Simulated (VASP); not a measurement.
# Lu3NbNi16Sn4 (a cell with a defect) in VASP: single point with PBEsol

Aim: the single point of Lu3NbNi16Sn4 (a cell with a defect) with PBEsol.

Program: VASP 6.6.1. These are calculated values, not measurements. Logs are shortened: lines on timing, memory, paths and dates and some standing lists are left out, and cuts for length are marked.

### 1 The cell of the first run

The cell holds a defect, 24 atoms: a = 6.897 Å, b = 6.897 Å, c = 6.897 Å, α = 90.00°, β = 90.00°, γ = 90.00°.

### 2 Single point, PBEsol

Contents of INCAR:

```
  ALGO = Normal
  EDIFF = 1E-6
  ENCUT = 520
  GGA = PS
  ISIF = 2
  ISMEAR = 0
  LASPH = T
  LCHARG = T
  LELF = T
  LREAL = Auto
  LVHAR = T
  LWAVE = F
  NBANDS = 170
  NELM = 80
  PREC = Accurate
  SIGMA = 0.05
```

Contents of KPOINTS:

```
k-points
0
Gamma
  3 3 3
```

Contents of POSCAR:

```
Lu3NbNi16Sn4
1.0
    6.8967034337      0.0000000000      0.0000000000
    0.0000000000     -6.8967034337      0.0000000000
    0.0000000000      0.0000000000     -6.8967034337
Nb Lu Ni Sn
1 3 16 4
Direct
    0.0000000000      0.0000000000      0.0000000000
    0.5000000000      0.5000000000      0.0000000000
    0.5000000000      0.0000000000      0.5000000000
    0.0000000000      0.5000000000      0.5000000000
    0.6304340424      0.1223577556      0.8776422444
    0.1223577556      0.6304340424      0.8776422444
    0.1223577556      0.1223577556      0.3695659576
    0.6256003453      0.6256003453      0.3743996547
    0.6304340424      0.8776422444      0.1223577556
    0.1223577556      0.3695659576      0.1223577556
    0.1223577556      0.8776422444      0.6304340424
    0.6256003453      0.3743996547      0.6256003453
    0.3695659576      0.1223577556      0.1223577556
    0.8776422444      0.6304340424      0.1223577556
    0.8776422444      0.1223577556      0.6304340424
    0.3743996547      0.6256003453      0.6256003453
    0.3695659576      0.8776422444      0.8776422444
    0.8776422444      0.3695659576      0.8776422444
    0.8776422444      0.8776422444      0.3695659576
    0.3743996547      0.3743996547      0.3743996547
    0.7529679474      0.7529679474      0.7529679474
    0.2470320526      0.2470320526      0.7529679474
    0.2470320526      0.7529679474      0.2470320526
    0.7529679474      0.2470320526      0.2470320526
```

Potentials or basis: VASP PAW PBE potentials, release 64 (Nb_sv, Lu, Ni, Sn_d).

On the command line:

```console
> cat potpaw_PBE.64/Nb_sv/POTCAR potpaw_PBE.64/Lu/POTCAR potpaw_PBE.64/Ni/POTCAR potpaw_PBE.64/Sn_d/POTCAR > POTCAR
> mpirun -np 1 vasp_std > vasp.out
```

OUTCAR:

```text
EDIFF = 1E-6
   ENCUT = 520
   GGA = PS
   ISIF = 2
   ISMEAR = 0
   LASPH = T
   LREAL = Auto
   NELM = 80
   PREC = Accurate

 ion  position               nearest neighbor table
   1  0.000  0.000  0.000-   5 2.81   6 2.81   7 2.81   9 2.81  10 2.81  11 2.81  13 2.81  14 2.81
                            15 2.81  17 2.81  18 2.81  19 2.81  21 2.95  22 2.95  23 2.95  24 2.95
   2  0.500  0.500  0.000-   8 2.86  12 2.86  16 2.86  20 2.86  10 2.88   6 2.88  13 2.88  14 2.88
                             5 2.88  17 2.88  18 2.88   9 2.88  21 3.00  22 3.00  23 3.00  24 3.00
   3  0.500  0.000  0.500-   8 2.86  12 2.86  16 2.86  20 2.86  11 2.88   7 2.88  13 2.88  15 2.88
                             5 2.88  17 2.88  19 2.88   9 2.88  21 3.00  22 3.00  23 3.00  24 3.00
   4  0.000  0.500  0.500-   8 2.86  12 2.86  16 2.86  20 2.86  11 2.88   7 2.88  14 2.88  15 2.88
                             6 2.88  18 2.88  19 2.88  10 2.88  21 3.00  22 3.00  23 3.00  24 3.00
   5  0.630  0.122  0.878-   9 2.39  15 2.41  18 2.41  12 2.46  17 2.47  13 2.47   1 2.81  21 2.82
                            24 2.82   2 2.88   3 2.88  22 2.91
   6  0.122  0.630  0.878-  14 2.39  11 2.41  17 2.41  16 2.46  10 2.47  18 2.47   1 2.81  21 2.82
                            23 2.82   2 2.88   4 2.88  22 2.91
   7  0.122  0.122  0.370-  19 2.39  13 2.41  10 2.41  20 2.46  11 2.47  15 2.47   1 2.81  23 2.82
                            24 2.82   3 2.88   4 2.88  22 2.91
   8  0.626  0.626  0.374-  12 2.45  16 2.45  20 2.45   9 2.46  19 2.46  14 2.46   2 2.86   3 2.86
                             4 2.86  21 2.89  23 2.89  24 2.89
   9  0.630  0.878  0.122-   5 2.39  14 2.41  19 2.41   8 2.46  17 2.47  13 2.47   1 2.81  21 2.82
[... 17 lines left out ...]
  18  0.878  0.370  0.878-  10 2.39   5 2.41  15 2.41  12 2.46  14 2.47   6 2.47   1 2.81  22 2.82
                            24 2.82   2 2.88   4 2.88  21 2.91
  19  0.878  0.878  0.370-   7 2.39   9 2.41  14 2.41   8 2.46  11 2.47  15 2.47   1 2.81  23 2.82
                            24 2.82   3 2.88   4 2.88  21 2.91
  20  0.374  0.374  0.374-   8 2.45  12 2.45  16 2.45   7 2.46  13 2.46  10 2.46   2 2.86   3 2.86
                             4 2.86  22 2.89  23 2.89  24 2.89
  21  0.753  0.753  0.753-   5 2.82   6 2.82   9 2.82  11 2.82  14 2.82  15 2.82   8 2.89  12 2.89
                            16 2.89  17 2.91  18 2.91  19 2.91   1 2.95   2 3.00   3 3.00   4 3.00
  22  0.247  0.247  0.753-  10 2.82  11 2.82  13 2.82  15 2.82  17 2.82  18 2.82  12 2.89  16 2.89
                            20 2.89   5 2.91   6 2.91   7 2.91   1 2.95   2 3.00   3 3.00   4 3.00
  23  0.247  0.753  0.247-   6 2.82   7 2.82  13 2.82  14 2.82  17 2.82  19 2.82   8 2.89  16 2.89
                            20 2.89   9 2.91  10 2.91  11 2.91   1 2.95   2 3.00   3 3.00   4 3.00
  24  0.753  0.247  0.247-   5 2.82   7 2.82   9 2.82  10 2.82  18 2.82  19 2.82   8 2.89  12 2.89
                            20 2.89  13 2.91  14 2.91  15 2.91   1 2.95   2 3.00   3 3.00   4 3.00

  LATTYP: Found a simple cubic cell.
 ALAT       =     6.8967034337

  Lattice vectors:

 A1 = (   6.8967034337,   0.0000000000,   0.0000000000)
 A2 = (   0.0000000000,  -6.8967034337,   0.0000000000)
 A3 = (   0.0000000000,   0.0000000000,  -6.8967034337)

Analysis of symmetry for initial positions (statically):
[... 168 lines left out ...]
     AMIX_MAG =   1.60;   BMIX_MAG =  1.00
  volume/ion in A,a.u.               =      13.67        92.24
  Fermi-wavevector in a.u.,A,eV,Ry     =   1.596092  3.016176 34.660955  2.547508
  Thomas-Fermi vector in A             =   2.693908
   LORBIT       =      0    0 simple, 1 ext, 2 COOP (PROOUT), +10 PAW based schemes
   GGA     = PS    functional components
   LHFCALC =     F    Hartree Fock is set to
   AEXX    =    0.0000 exact exchange contribution
   IVDW    =     0    specifies the selected vdW correction
   LEPSILON=     F    determine dielectric tensor
   LRPA    =     F    only Hartree local field effects (RPA)
 non-spin polarized calculation
 Gauss-broadening in eV      SIGMA  =   0.05
  energy-cutoff  :      520.00
  volume of cell :      328.04
 maximum number of plane-waves:      8840
 NGX is ok and might be reduce to    54
   NGX = 25   NGY = 25   NGZ = 25

 number of electron     304.0000019 magnetization

 Free energy of the ion-electron system (eV)
  ---------------------------------------------------
  ext. energy  EPLUGINS =         0.00000000
  ---------------------------------------------------
  free energy    TOTEN  =      -150.18431971 eV

  energy without entropy =     -150.16284079  energy(sigma->0) =     -150.17358025

 E-fermi :   9.1684     XC(G=0): -13.0159

 val. band max:        9.1564327342   @ k =   0.3333   0.3333   0.3333
 cond. band min:       9.2062257230   @ k =   0.3333   0.3333   0.3333
 fundamental gap:      0.0497929888
 Fermi energy:         9.1683913431

 k-point     1 :       0.0000    0.0000    0.0000
  band No.  band energies     occupation
      1     -46.3616      2.00000
      2     -46.3613      2.00000
      3     -46.3613      2.00000
      4     -46.2650      2.00000
      5     -22.3420      2.00000
      6     -22.3420      2.00000
[... 657 lines left out ...]
    163      11.0337      0.00000
    164      11.0513      0.00000
 [bands above 164 left out]

------------------------ aborting loop because EDIFF is reached ----------------------------------------

  FORCE on cell =-STRESS in cart. coord.  units (eV):
  Direction    XX          YY          ZZ          XY          YZ          ZX
  --------------------------------------------------------------------------------------
  -------------------------------------------------------------------------------------
  Total       -5.4237129     -5.4237129     -5.4237129     -0.0000000      0.0000000     -0.0000000
  in kB      -26.4900403    -26.4900403    -26.4900403     -0.0000000      0.0000000     -0.0000000
  external PRESSURE =     -26.4900403 kB  Pullay stress =       0.0000000 kB

 VOLUME and BASIS-vectors are now :
 -----------------------------------------------------------------------------
  energy-cutoff  :      520.00
  volume of cell :      328.04
      direct lattice vectors                 reciprocal lattice vectors
     6.896703434  0.000000000  0.000000000     0.144996810  0.000000000  0.000000000
     0.000000000 -6.896703434  0.000000000     0.000000000 -0.144996810  0.000000000
     0.000000000  0.000000000 -6.896703434     0.000000000  0.000000000 -0.144996810

 POSITION                                       TOTAL-FORCE (eV/Angst)
 -----------------------------------------------------------------------------------
      0.00000      0.00000      0.00000        -0.000000     -0.000000      0.000000
      3.44835     -3.44835      0.00000        -0.000000     -0.000000      0.000000
      3.44835      0.00000     -3.44835        -0.000000     -0.000000      0.000000
      0.00000     -3.44835     -3.44835        -0.000000     -0.000000      0.000000
      4.34792     -0.84387     -6.05284         0.002517      0.013896     -0.013896
      0.84387     -4.34792     -6.05284        -0.013896     -0.002517     -0.013896
[... 16 lines left out ...]
      1.70371     -5.19300     -1.70371        -0.008586     -0.008586      0.008586
      5.19300     -1.70371     -1.70371         0.008586      0.008586      0.008586
 -----------------------------------------------------------------------------------
    total drift:                               -0.000004      0.000004      0.000000

  FREE ENERGIE OF THE ION-ELECTRON SYSTEM (eV)
  ---------------------------------------------------
  free  energy   TOTEN  =      -150.1843197122 eV

  energy  without entropy=     -150.1628407933  energy(sigma->0) =     -150.17358025
```

It took 7 min on 1 thread of Intel Xeon 6975P-C (Granite Rapids), shared host; peak memory 0.5 GiB.

What came out:

```yaml
Free_energy: -150.1843 eV
Pressure: -2.6 GPa
Largest_force: 0.030 eV/Å
Band_gap_on_the_k_mesh: zero (bands 152 and 153 overlap by 0.14 eV)
```

Forces in eV/Å, atoms in the order of the input:
```
Nb   0.000  0.000  0.000
Lu   0.000  0.000  0.000
Lu   0.000  0.000  0.000
Lu   0.000  0.000  0.000
Ni   0.003  0.014 -0.014
Ni  -0.014 -0.003 -0.014
Ni  -0.014  0.014  0.003
Ni   0.018 -0.018  0.018
Ni   0.003 -0.014  0.014
Ni  -0.014  0.003  0.014
Ni  -0.014 -0.014 -0.003
Ni   0.018  0.018 -0.018
Ni  -0.003  0.014  0.014
Ni   0.014 -0.003  0.014
Ni   0.014  0.014 -0.003
Ni  -0.018 -0.018 -0.018
Ni  -0.003 -0.014 -0.014
Ni   0.014  0.003 -0.014
Ni   0.014 -0.014  0.003
Ni  -0.018  0.018  0.018
Sn   0.009 -0.009 -0.009
Sn  -0.009  0.009 -0.009
Sn  -0.009 -0.009  0.009
Sn   0.009  0.009  0.009
```

Caveat: the PAW data sets were made with another functional, which shifts forces and pressure a little; spin-orbit coupling is left out, which moves the levels of the heavy elements. Spin polarisation is off, so any magnetic state and its effect on volume and gap are missing.

The gap in the log of VASP goes by the Fermi energy; the results here count the filled bands.